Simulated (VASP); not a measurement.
# AlInSb2 (P-4m2) in VASP: a series of runs, part 3 of 3

VASP 6.6.1. The steps go on from the part before.

**6. Single point, PBEsol (strain +0.000 along x and y, -0.015 along z)**

INCAR

```
SYSTEM = AlInSb2
PREC     = Accurate       ! precision mode
ENCUT    = 500            ! plane-wave cutoff, eV
EDIFF    = 1E-6           ! SCF threshold, eV
ISMEAR   = 0              ! smearing method
SIGMA    = 0.03           ! smearing width, eV
LREAL    = .FALSE.        ! projectors in reciprocal space
LASPH    = .TRUE.         ! aspherical terms in the spheres
NELM     = 120            ! most SCF steps
ALGO     = Normal         ! electronic algorithm
ISIF     = 2              ! what is computed and relaxed
LWAVE    = .FALSE.        ! write WAVECAR
LCHARG   = .FALSE.        ! write CHGCAR
GGA      = PS             ! functional
NBANDS   = 21             ! bands
GGA_COMPAT= .FALSE.
```

KPOINTS

```
regular mesh
0
G
  8 8 6
  0 0 0
```

POSCAR

```
AlInSb2
1.0
    4.5061655400      0.0000000000      0.0000000000
    0.0000000000      4.5061655400      0.0000000000
    0.0000000000      0.0000000000      6.2535906452
Al In Sb
1 1 2
Direct
    0.0000000000      0.0000000000      0.0000000000
    0.5000000000      0.5000000000      0.5000000000
    0.0000000000      0.5000000000      0.2333653700
    0.5000000000      0.0000000000      0.7666346300
```

Potentials or basis: VASP PAW PBE potentials, release 64 (Al, In_d, Sb).

Command:

```sh
$ cat potpaw_PBE.64/Al/POTCAR potpaw_PBE.64/In_d/POTCAR potpaw_PBE.64/Sb/POTCAR > POTCAR
$ mpirun -np 1 vasp_std > vasp.out
```

OUTCAR:

```text
SYSTEM = AlInSb2
   PREC = Accurate
   ENCUT = 500
   EDIFF = 1E-6
   ISMEAR = 0
   LREAL = .FALSE.
   LASPH = .TRUE.
   NELM = 120
   ISIF = 2
   GGA = PS

 ion  position               nearest neighbor table
   1  0.000  0.000  0.000-   3 2.68   4 2.68   3 2.68   4 2.68
   2  0.500  0.500  0.500-   3 2.80   4 2.80   4 2.80   3 2.80
   3  0.000  0.500  0.233-   1 2.68   1 2.68   2 2.80   2 2.80
   4  0.500  0.000  0.767-   1 2.68   1 2.68   2 2.80   2 2.80

  LATTYP: Found a simple tetragonal cell.
 ALAT       =     4.5061655400
 C/A-ratio  =     1.3877853775

  Lattice vectors:

 A1 = (   4.5061655400,   0.0000000000,   0.0000000000)
 A2 = (   0.0000000000,   4.5061655400,   0.0000000000)
 A3 = (   0.0000000000,   0.0000000000,   6.2535906452)

Analysis of symmetry for initial positions (statically):
=====================================================================
 Subroutine PRICEL returns:
 Original cell was already a primitive cell.

 Routine SETGRP: Setting up the symmetry group for a
 simple tetragonal supercell.

 Subroutine GETGRP returns: Found  8 space group operations
 (whereof  8 operations were pure point group operations)
 out of a pool of 16 trial point group operations.

The static configuration has the point symmetry D_2d.

Analysis of symmetry for dynamics (positions and initial velocities):
=====================================================================
 Subroutine PRICEL returns:
 Original cell was already a primitive cell.

 Routine SETGRP: Setting up the symmetry group for a
 simple tetragonal supercell.

 Subroutine GETGRP returns: Found  8 space group operations
 (whereof  8 operations were pure point group operations)
 out of a pool of 16 trial point group operations.

The dynamic configuration has the point symmetry D_2d.

 Subroutine INISYM returns: Found  8 space group operations
 (whereof  8 operations are pure point group operations),
 and found     1 'primitive' translations

----------------------------------------------------------------------------------------

                                     Primitive cell

  volume of cell :     126.9825

  direct lattice vectors                    reciprocal lattice vectors
     4.506165540  0.000000000  0.000000000     0.221918168  0.000000000  0.000000000
     0.000000000  4.506165540  0.000000000     0.000000000  0.221918168  0.000000000
     0.000000000  0.000000000  6.253590645     0.000000000  0.000000000  0.159908132

  length of vectors
     4.506165540  4.506165540  6.253590645     0.221918168  0.221918168  0.159908132

  position of ions in fractional coordinates (direct lattice)
     0.000000000  0.000000000  0.000000000
     0.500000000  0.500000000  0.500000000
     0.000000000  0.500000000  0.233365370
     0.500000000  0.000000000  0.766634630

  ion indices of the primitive-cell ions
   primitive index   ion index
                 1           1
                 2           2
                 3           3
                 4           4

----------------------------------------------------------------------------------------

 KPOINTS: regular mesh

Automatic generation of k-mesh.
 Grid dimensions read from file:
 generate k-points for:    8    8    6

 Generating k-lattice:

  Cartesian coordinates                     Fractional coordinates (reciprocal lattice)
     0.027739771  0.000000000  0.000000000     0.125000000  0.000000000  0.000000000
     0.000000000  0.027739771  0.000000000     0.000000000  0.125000000  0.000000000
     0.000000000  0.000000000  0.026651355     0.000000000  0.000000000  0.166666667

  Length of vectors
     0.027739771  0.027739771  0.026651355

  Shift w.r.t. Gamma in fractional coordinates (k-lattice)
     0.000000000  0.000000000  0.000000000

 Subroutine IBZKPT returns following result:
 ===========================================

 Found     60 irreducible k-points:

 Following reciprocal coordinates:
            Coordinates               Weight
  0.000000  0.000000  0.000000      1.000000
  0.125000  0.000000  0.000000      4.000000
  0.250000  0.000000  0.000000      4.000000
  0.375000  0.000000  0.000000      4.000000
  0.500000  0.000000  0.000000      2.000000
  0.125000  0.125000  0.000000      4.000000
[... 16 lines left out ...]
  0.375000  0.125000  0.166667     16.000000
  0.500000  0.125000  0.166667      8.000000
 [... further k-points ...]
   k-points           NKPTS =     60   k-points in BZ     NKDIM =     60   number of bands    NBANDS=     21
   number of dos      NEDOS =    301   number of ions     NIONS =      4
   total plane-waves  NPLWV =  62208
   dimension x,y,z NGX =    36 NGY =   36 NGZ =   48
   dimension x,y,z NGXF=    72 NGYF=   72 NGZF=   96
   ions per type =               1   1   2
   NGX,Y,Z   is equivalent  to a cutoff of  13.28, 13.28, 12.76 a.u.
   NGXF,Y,Z  is equivalent  to a cutoff of  26.56, 26.56, 25.52 a.u.
 SYSTEM =  AlInSb2
   PREC   = accura    normal or accurate (medium, high low for compatibility)
   ISTART =      0    job   : 0-new  1-cont  2-samecut
   ICHARG =      2    charge: 1-file 2-atom 10-const
   ISPIN  =      1    spin polarized calculation?
   LNONCOLLINEAR =      F non collinear calculations
   LSORBIT =      F    spin-orbit coupling
   LASPH  =      T    aspherical Exc in radial PAW
   ENCUT  =  500.0 eV  36.75 Ry    6.06 a.u.   8.22  8.22 11.40*2*pi/ulx,y,z
   NELM   =    120;   NELMIN=  2; NELMDL= -5     # of ELM steps
   EDIFF  = 0.1E-05   stopping-criterion for ELM
   LREAL  =      F    real-space projection
   EDIFFG = 0.1E-04   stopping-criterion for IOM
   NSW    =      0    number of steps for IOM
   IBRION =     -1    ionic relax: 0-MD 1-quasi-New 2-CG
   NFREE  =      0    steps in history (QN), initial steepest desc. (CG)
   ISIF   =      2    stress and relaxation
   ISYM   =      2    0-nonsym 1-usesym 2-fastsym
   POTIM  = 0.5000    time-step for ionic-motion
   TEBEG  =    0.0;   TEEND  =   0.0 temperature during run
   PSTRESS=    0.0 pullay stress
   NELECT =      26.0000    total number of electrons
   NUPDOWN=      -1.0000    fix difference up-down
   EMIN   =  10.00;   EMAX   =-10.00  energy-range for DOS
   EFERMI =   0.00;   METHOD = LEGACY
   ISMEAR =     0;   SIGMA  =   0.03  broadening in eV -4-tet -1-fermi 0-gaus
   EFERMI_NEDOS =   21; number of points for ismear=-14 and -15
   IALGO  =     38    algorithm
   IMIX   =      4    mixing-type and parameters
     AMIX     =   0.40;   BMIX     =  1.00
     AMIX_MAG =   1.60;   BMIX_MAG =  1.00
  volume/ion in A,a.u.               =      31.75       214.23
  Fermi-wavevector in a.u.,A,eV,Ry     =   0.964905  1.823407 12.667599  0.931042
  Thomas-Fermi vector in A             =   2.094577
   LORBIT       =      0    0 simple, 1 ext, 2 COOP (PROOUT), +10 PAW based schemes
   GGA     = PS    functional components
   LHFCALC =     F    Hartree Fock is set to
   AEXX    =    0.0000 exact exchange contribution
   IVDW    =     0    specifies the selected vdW correction
   LEPSILON=     F    determine dielectric tensor
   LRPA    =     F    only Hartree local field effects (RPA)
 non-spin polarized calculation
 Gauss-broadening in eV      SIGMA  =   0.03
  energy-cutoff  :      500.00
  volume of cell :      126.98
 maximum number of plane-waves:      3256
 NGX is ok and might be reduce to    36
   NGX = 17   NGY = 17   NGZ = 23

 number of electron      26.0000007 magnetization

 Free energy of the ion-electron system (eV)
  ---------------------------------------------------
  ext. energy  EPLUGINS =         0.00000000
  ---------------------------------------------------
  free energy    TOTEN  =       -16.53695564 eV

  energy without entropy =      -16.53695564  energy(sigma->0) =      -16.53695564

 E-fermi :   4.8980     XC(G=0):  -8.8065

 val. band max:        4.7452311450   @ k =   0.0000   0.0000   0.0000
 cond. band min:       5.2715524887   @ k =   0.0000   0.0000   0.0000
 fundamental gap:      0.5263213437
 Fermi energy:         4.8979774456

 k-point     1 :       0.0000    0.0000    0.0000
  band No.  band energies     occupation
      1      -9.6801      2.00000
      2      -9.6155      2.00000
      3      -9.6155      2.00000
      4      -9.5604      2.00000
      5      -9.5481      2.00000
      6      -5.9404      2.00000
[... 550 lines left out ...]
      5      -9.5508      2.00000
      6      -4.6153      2.00000
[... 13 lines left out ...]
     20      10.2249      0.00000
     21      10.2837      0.00000

 [... further k-points ...]

------------------------ aborting loop because EDIFF is reached ----------------------------------------

  FORCE on cell =-STRESS in cart. coord.  units (eV):
  Direction    XX          YY          ZZ          XY          YZ          ZX
  --------------------------------------------------------------------------------------
  -------------------------------------------------------------------------------------
  Total       -0.0708987     -0.0708987      0.3873299      0.0000000      0.0000000     -0.0000000
  in kB       -0.8945517     -0.8945517      4.8870618      0.0000000      0.0000000     -0.0000000
  external PRESSURE =       1.0326528 kB  Pullay stress =       0.0000000 kB

 VOLUME and BASIS-vectors are now :
 -----------------------------------------------------------------------------
  energy-cutoff  :      500.00
  volume of cell :      126.98
      direct lattice vectors                 reciprocal lattice vectors
     4.506165540  0.000000000  0.000000000     0.221918168  0.000000000  0.000000000
     0.000000000  4.506165540  0.000000000     0.000000000  0.221918168  0.000000000
     0.000000000  0.000000000  6.253590645     0.000000000  0.000000000  0.159908132

 POSITION                                       TOTAL-FORCE (eV/Angst)
 -----------------------------------------------------------------------------------
      0.00000      0.00000      0.00000         0.000000     -0.000000      0.000000
      2.25308      2.25308      3.12680        -0.000000      0.000000      0.000000
      0.00000      2.25308      1.45937         0.000000     -0.000000      0.014447
      2.25308      0.00000      4.79422         0.000000     -0.000000     -0.014447
 -----------------------------------------------------------------------------------
    total drift:                                0.000000      0.000000      0.000000

  FREE ENERGIE OF THE ION-ELECTRON SYSTEM (eV)
  ---------------------------------------------------
  free  energy   TOTEN  =       -16.5369556359 eV

  energy  without entropy=      -16.5369556359  energy(sigma->0) =      -16.53695564
```

Run time: 58 s. Hardware: 1 thread of Intel Xeon 6975P-C (Granite Rapids), shared host; peak memory 0.34 GiB.

What came out:

```
Free energy            : -16.5370 eV
Pressure               : 0.1 GPa
Largest force          : 0.014 eV/Å
Band gap on the k mesh : 0.53 eV
```

Forces on the atoms (eV/Å):
```
Al   0.000  0.000  0.000
In   0.000  0.000  0.000
Sb   0.000  0.000  0.014
Sb   0.000  0.000 -0.014
```

Levels at points of the mesh, in eV from the valence-band top:
```csv
k point,band 9,band 10,band 11,band 12,band 13,band 14,band 15,band 16,band 17,band 18
"(0.00, 0.00, 0.00)",-2.33,-2.33,-0.12,0.00,0.00,0.53,1.21,1.31,3.04,3.04
"(0.50, 0.00, 0.00)",-4.57,-2.84,-2.61,-1.35,-0.86,1.87,2.47,4.37,4.44,4.60
"(0.50, 0.50, 0.00)",-5.63,-2.28,-2.17,-2.17,-2.05,0.90,1.24,1.24,1.84,7.76
"(0.00, 0.00, 0.50)",-3.09,-1.73,-1.73,-1.21,-1.21,1.32,1.56,2.67,2.98,5.30
"(0.50, 0.00, 0.50)",-5.35,-1.31,-0.93,-0.83,-0.75,0.68,0.96,3.52,3.60,3.73
"(0.50, 0.50, 0.50)",-5.50,-3.06,-2.84,-2.72,-2.72,3.88,4.03,4.03,4.22,4.47
```

Caveat: the cell differs from its parent crystal (strain +0.000 along x and y, -0.015 along z); the PAW data sets were made with another functional, which shifts forces and pressure a little; spin-orbit coupling is left out, which moves the levels of the heavy elements. A k mesh can miss the band edges.

**7. Overview**

| cell | gap on the mesh (eV) | pressure (GPa) | largest force (eV/Å) |
| --- | --- | --- | --- |
| a = 4.439, b = 4.439, c = 6.254 Å, 4 atoms | 0.70 | 1.7 | 0.01 |
| a = 4.371, b = 4.371, c = 6.539 Å, 4 atoms | 0.47 | 0.9 | 0.07 |
| a = 4.506, b = 4.506, c = 6.158 Å, 4 atoms | 0.65 | 0.9 | 0.01 |
| a = 4.439, b = 4.439, c = 6.349 Å, 4 atoms | 0.58 | 0.9 | 0.04 |
| a = 4.506, b = 4.506, c = 6.254 Å, 4 atoms | 0.53 | 0.1 | 0.01 |

Alike in all rows: task single point; level PBEsol; potentials or basis VASP PAW PBE potentials, release 64 (Al, In_d, Sb); no spin polarisation; k mesh 8 × 8 × 6; cutoff (eV) 500; smearing gaussian 0.03 eV.

Caveats: the PAW data sets were made with another functional, which shifts forces and pressure a little; spin-orbit coupling is left out, which moves the levels of the heavy elements.

Total energies depend on the potentials used, so only differences within one code and one set of settings carry meaning.
